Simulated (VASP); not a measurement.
# CaGa2 (P6/mmm) in VASP: single point with PBEsol

Aim: the single point of CaGa2 with PBEsol.

Everything below comes from runs of VASP 6.6.1. Logs are shortened: lines on timing, memory, paths and dates and some standing lists are left out, and cuts for length are marked.

## (1) The crystal as given

Symmetry: P6/mmm, No. 191, hexagonal system. Conventional cell: a = 4.239 Å, b = 4.239 Å, c = 4.416 Å, α = 90.00°, β = 90.00°, γ = 120.00°. Ca (site symmetry 6/mmm) is surrounded by 12 Ga at 3.30 Å. Ga (site symmetry -6m2) is surrounded by 3 Ga at 2.45 Å.

The cell comes from a database or a generator and needn't be the stable form of this composition.

## (2) Single point, PBEsol

Contents of INCAR:

```
  PREC = Accurate
  ENCUT = 520
  EDIFF = 1E-7
  ISMEAR = -1
  SIGMA = 0.1
  LREAL = False
  LASPH = True
  NELM = 60
  ALGO = Normal
  ISIF = 2
  LWAVE = False
  LCHARG = False
  GGA = PS
  NBANDS = 25
```

Contents of KPOINTS:

```
regular mesh
0
Gamma
  6 6 5
```

Contents of POSCAR:

```
CaGa2
1.0
    4.2388581100      0.0000000000      0.0000000000
   -2.1194290600      3.6709588100      0.0000000000
    0.0000000000      0.0000000000      4.4164090900
Ca Ga
1 2
Direct
    0.0000000000      0.0000000000      0.0000000000
    0.3333333303      0.6666666685      0.5000000011
    0.6666666707      0.3333333288      0.5000000011
```

Potentials or basis: VASP PAW PBE potentials, release 64 (Ca_sv, Ga_d).

The run is started by

```
> cat potpaw_PBE.64/Ca_sv/POTCAR potpaw_PBE.64/Ga_d/POTCAR > POTCAR
> mpirun -np 1 vasp_std > vasp.out
```

OUTCAR:

```text
PREC = Accurate
   ENCUT = 520
   EDIFF = 1E-7
   ISMEAR = -1
   LREAL = False
   LASPH = True
   NELM = 60
   ISIF = 2
   GGA = PS

 ion  position               nearest neighbor table
   1  0.000  0.000  0.000-
   2  0.333  0.667  0.500-   3 2.45   3 2.45   3 2.45
   3  0.667  0.333  0.500-   2 2.45   2 2.45   2 2.45

  LATTYP: Found a hexagonal cell.
 ALAT       =     4.2388581100
 C/A-ratio  =     1.0418865117

  Lattice vectors:

 A1 = (   4.2388581100,   0.0000000000,   0.0000000000)
 A2 = (  -2.1194290600,   3.6709588100,   0.0000000000)
 A3 = (   0.0000000000,   0.0000000000,   4.4164090900)

Analysis of symmetry for initial positions (statically):
=====================================================================
 Subroutine PRICEL returns:
 Original cell was already a primitive cell.

 Routine SETGRP: Setting up the symmetry group for a
 hexagonal supercell.

 Subroutine GETGRP returns: Found 24 space group operations
 (whereof 24 operations were pure point group operations)
 out of a pool of 24 trial point group operations.

The static configuration has the point symmetry D_6h.

Analysis of symmetry for dynamics (positions and initial velocities):
=====================================================================
 Subroutine PRICEL returns:
 Original cell was already a primitive cell.

 Routine SETGRP: Setting up the symmetry group for a
 hexagonal supercell.

 Subroutine GETGRP returns: Found 24 space group operations
 (whereof 24 operations were pure point group operations)
 out of a pool of 24 trial point group operations.

The dynamic configuration has the point symmetry D_6h.

 Subroutine INISYM returns: Found 24 space group operations
 (whereof 24 operations are pure point group operations),
 and found     1 'primitive' translations

----------------------------------------------------------------------------------------

                                     Primitive cell

  volume of cell :      68.7223

  direct lattice vectors                    reciprocal lattice vectors
     4.238858110  0.000000000  0.000000000     0.235912591  0.136204198  0.000000000
    -2.119429060  3.670958810  0.000000000     0.000000000  0.272408396  0.000000000
     0.000000000  0.000000000  4.416409090     0.000000000  0.000000000  0.226428299

  length of vectors
     4.238858110  4.238858116  4.416409090     0.272408396  0.272408396  0.226428299

  position of ions in fractional coordinates (direct lattice)
     0.000000000  0.000000000  0.000000000
     0.333333330  0.666666668  0.500000001
     0.666666671  0.333333329  0.500000001

  ion indices of the primitive-cell ions
   primitive index   ion index
                 1           1
                 2           2
                 3           3

----------------------------------------------------------------------------------------

 KPOINTS: regular mesh

Automatic generation of k-mesh.
 Grid dimensions read from file:
 generate k-points for:    6    6    5

 Generating k-lattice:

  Cartesian coordinates                     Fractional coordinates (reciprocal lattice)
     0.039318765  0.022700700  0.000000000     0.166666667  0.000000000  0.000000000
     0.000000000  0.045401399  0.000000000     0.000000000  0.166666667  0.000000000
     0.000000000  0.000000000  0.045285660     0.000000000  0.000000000  0.200000000

  Length of vectors
     0.045401399  0.045401399  0.045285660

  Shift w.r.t. Gamma in fractional coordinates (k-lattice)
     0.000000000  0.000000000  0.000000000

 Subroutine IBZKPT returns following result:
 ===========================================

 Found     21 irreducible k-points:

 Following reciprocal coordinates:
            Coordinates               Weight
  0.000000  0.000000  0.000000      1.000000
  0.166667 -0.000000  0.000000      6.000000
  0.333333 -0.000000  0.000000      6.000000
  0.500000  0.000000  0.000000      3.000000
  0.166667  0.166667  0.000000      6.000000
  0.333333  0.166667  0.000000     12.000000
[... 13 lines left out ...]
  0.333333  0.166667  0.400000     24.000000
  0.333333  0.333333  0.400000      4.000000
   k-points           NKPTS =     21   k-points in BZ     NKDIM =     21   number of bands    NBANDS=     25
   number of dos      NEDOS =    301   number of ions     NIONS =      3
   total plane-waves  NPLWV =  36864
   dimension x,y,z NGX =    32 NGY =   32 NGZ =   36
   dimension x,y,z NGXF=    64 NGYF=   64 NGZF=   72
   ions per type =               1   2
   NGX,Y,Z   is equivalent  to a cutoff of  12.55, 12.55, 13.55 a.u.
   NGXF,Y,Z  is equivalent  to a cutoff of  25.10, 25.10, 27.10 a.u.
 SYSTEM =  unknown system
   PREC   = accura    normal or accurate (medium, high low for compatibility)
   ISTART =      0    job   : 0-new  1-cont  2-samecut
   ICHARG =      2    charge: 1-file 2-atom 10-const
   ISPIN  =      1    spin polarized calculation?
   LNONCOLLINEAR =      F non collinear calculations
   LSORBIT =      F    spin-orbit coupling
   LASPH  =      T    aspherical Exc in radial PAW
   ENCUT  =  520.0 eV  38.22 Ry    6.18 a.u.   7.88  7.88  8.21*2*pi/ulx,y,z
   NELM   =     60;   NELMIN=  2; NELMDL= -5     # of ELM steps
   EDIFF  = 0.1E-06   stopping-criterion for ELM
   LREAL  =      F    real-space projection
   EDIFFG = 0.1E-05   stopping-criterion for IOM
   NSW    =      0    number of steps for IOM
   IBRION =     -1    ionic relax: 0-MD 1-quasi-New 2-CG
   NFREE  =      0    steps in history (QN), initial steepest desc. (CG)
   ISIF   =      2    stress and relaxation
   ISYM   =      2    0-nonsym 1-usesym 2-fastsym
   POTIM  = 0.5000    time-step for ionic-motion
   TEBEG  =    0.0;   TEEND  =   0.0 temperature during run
   PSTRESS=    0.0 pullay stress
   NELECT =      36.0000    total number of electrons
   NUPDOWN=      -1.0000    fix difference up-down
   EMIN   =  10.00;   EMAX   =-10.00  energy-range for DOS
   EFERMI =   0.00;   METHOD = LEGACY
   ISMEAR =    -1;   SIGMA  =   0.10  broadening in eV -4-tet -1-fermi 0-gaus
   EFERMI_NEDOS =   21; number of points for ismear=-14 and -15
   IALGO  =     38    algorithm
   IMIX   =      4    mixing-type and parameters
     AMIX     =   0.40;   BMIX     =  1.00
     AMIX_MAG =   1.60;   BMIX_MAG =  1.00
  volume/ion in A,a.u.               =      22.91       154.59
  Fermi-wavevector in a.u.,A,eV,Ry     =   1.319704  2.493878 23.696150  1.741618
  Thomas-Fermi vector in A             =   2.449583
   LORBIT       =      0    0 simple, 1 ext, 2 COOP (PROOUT), +10 PAW based schemes
   GGA     = PS    functional components
   LHFCALC =     F    Hartree Fock is set to
   AEXX    =    0.0000 exact exchange contribution
   IVDW    =     0    specifies the selected vdW correction
   LEPSILON=     F    determine dielectric tensor
   LRPA    =     F    only Hartree local field effects (RPA)
 non-spin polarized calculation
  energy-cutoff  :      520.00
  volume of cell :       68.72
 maximum number of plane-waves:      1887
 NGX is ok and might be reduce to    32
   NGX = 15   NGY = 15   NGZ = 17

 number of electron      35.9999999 magnetization

 Free energy of the ion-electron system (eV)
  ---------------------------------------------------
  ext. energy  EPLUGINS =         0.00000000
  ---------------------------------------------------
  free energy    TOTEN  =       -10.35551483 eV

  energy without entropy =      -10.30479996  energy(sigma->0) =      -10.33015739

 E-fermi :   3.9469     XC(G=0): -10.0071

 val. band max:        3.8668857129   @ k =   0.1667  -0.0000   0.4000
 cond. band min:       3.9476470130   @ k =   0.5000   0.0000   0.0000
 fundamental gap:      0.0807613001
 Fermi energy:         3.9468674616

 k-point     1 :       0.0000    0.0000    0.0000
  band No.  band energies     occupation
      1     -36.9464      2.00000
      2     -18.0552      2.00000
      3     -18.0113      2.00000
      4     -18.0113      2.00000
      5     -10.7750      2.00000
      6     -10.6628      2.00000
[... 17 lines left out ...]
     24       7.9518      0.00000
     25       8.5603      0.00000

 k-point     2 :       0.1667   -0.0000    0.0000
  band No.  band energies     occupation
      1     -36.9455      2.00000
      2     -18.0535      2.00000
      3     -18.0255      2.00000
      4     -18.0146      2.00000
      5     -10.7797      2.00000
      6     -10.7274      2.00000
[... 17 lines left out ...]
     24       7.8634      0.00000
     25       8.5420      0.00000

 k-point     3 :       0.3333   -0.0000    0.0000
  band No.  band energies     occupation
      1     -36.9438      2.00000
      2     -18.0537      2.00000
      3     -18.0499      2.00000
      4     -18.0210      2.00000
      5     -10.8340      2.00000
      6     -10.8030      2.00000
[... 17 lines left out ...]
     24       8.0029      0.00000
     25       9.6609      0.00000

 k-point     4 :       0.5000    0.0000    0.0000
  band No.  band energies     occupation
      1     -36.9430      2.00000
      2     -18.0677      2.00000
      3     -18.0482      2.00000
      4     -18.0242      2.00000
      5     -10.8644      2.00000
      6     -10.8311      2.00000
[... 17 lines left out ...]
     24       8.2414      0.00000
     25       8.4389      0.00000
[... 393 lines left out ...]
 k-point    19 :       0.1667    0.1667    0.4000
  band No.  band energies     occupation
      1     -36.9433      2.00000
      2     -18.0774      2.00000
      3     -18.0400      2.00000
      4     -18.0200      2.00000
      5     -10.8375      2.00000
      6     -10.7510      2.00000
[... 17 lines left out ...]
     24       9.0443      0.00000
     25       9.8527      0.00000

 k-point    20 :       0.3333    0.1667    0.4000
  band No.  band energies     occupation
      1     -36.9421      2.00000
      2     -18.0726      2.00000
      3     -18.0556      2.00000
      4     -18.0293      2.00000
      5     -10.8983      2.00000
      6     -10.7769      2.00000
[... 17 lines left out ...]
     24       8.8347      0.00000
     25       9.1126      0.00000

 k-point    21 :       0.3333    0.3333    0.4000
  band No.  band energies     occupation
      1     -36.9417      2.00000
      2     -18.0710      2.00000
      3     -18.0466      2.00000
      4     -18.0466      2.00000
      5     -10.9296      2.00000
      6     -10.7397      2.00000
[... 17 lines left out ...]
     24       8.7831      0.00000
     25       8.7831      0.00000

------------------------ aborting loop because EDIFF is reached ----------------------------------------

  FORCE on cell =-STRESS in cart. coord.  units (eV):
  Direction    XX          YY          ZZ          XY          YZ          ZX
  --------------------------------------------------------------------------------------
  -------------------------------------------------------------------------------------
  Total       -0.2437161     -0.2437161     -0.8841727      0.0000000      0.0000000      0.0000000
  in kB       -5.6819468     -5.6819469    -20.6134167      0.0000000      0.0000000      0.0000000
  external PRESSURE =     -10.6591035 kB  Pullay stress =       0.0000000 kB

 VOLUME and BASIS-vectors are now :
 -----------------------------------------------------------------------------
  energy-cutoff  :      520.00
  volume of cell :       68.72
      direct lattice vectors                 reciprocal lattice vectors
     4.238858110  0.000000000  0.000000000     0.235912591  0.136204198  0.000000000
    -2.119429060  3.670958810  0.000000000     0.000000000  0.272408396  0.000000000
     0.000000000  0.000000000  4.416409090     0.000000000  0.000000000  0.226428299

 POSITION                                       TOTAL-FORCE (eV/Angst)
 -----------------------------------------------------------------------------------
      0.00000      0.00000      0.00000         0.000000      0.000000      0.000000
     -0.00000      2.44731      2.20820        -0.000000      0.000000      0.000000
      2.11943      1.22365      2.20820        -0.000000     -0.000000      0.000000
 -----------------------------------------------------------------------------------
    total drift:                               -0.000003      0.000002     -0.000005

  FREE ENERGIE OF THE ION-ELECTRON SYSTEM (eV)
  ---------------------------------------------------
  free  energy   TOTEN  =       -10.3555148258 eV

  energy  without entropy=      -10.3047999558  energy(sigma->0) =      -10.33015739
```

Run time: 80 s. Hardware: 1 thread of AMD EPYC 7R13, shared host; peak memory 0.17 GiB.

Results:

| Quantity | Value |
| --- | --- |
| Free energy | -10.3555 eV |
| Pressure | -1.1 GPa |
| Band gap on the k mesh | none (metal or under the smearing width) |

Stress tensor (GPa, compression positive):
```
-0.57  0.00  0.00
 0.00 -0.57  0.00
 0.00  0.00 -2.06
```

Levels at points of the mesh, in eV from the Fermi level:
| k point | band 14 | band 15 | band 16 | band 17 | band 18 | band 19 | band 20 | band 21 | band 22 | band 23 |
| --- | --- | --- | --- | --- | --- | --- | --- | --- | --- | --- |
| (0.00, 0.00, 0.00) | -14.31 | -9.32 | -0.58 | 0.08 | 0.08 | 0.73 | 1.38 | 3.78 | 3.78 | 4.00 |
| (0.50, 0.00, 0.00) | -14.20 | -7.09 | -5.94 | -1.06 | 0.00 | 0.27 | 3.04 | 3.42 | 3.60 | 4.26 |

Caveat: the PAW data sets were made with another functional, which shifts forces and pressure a little.
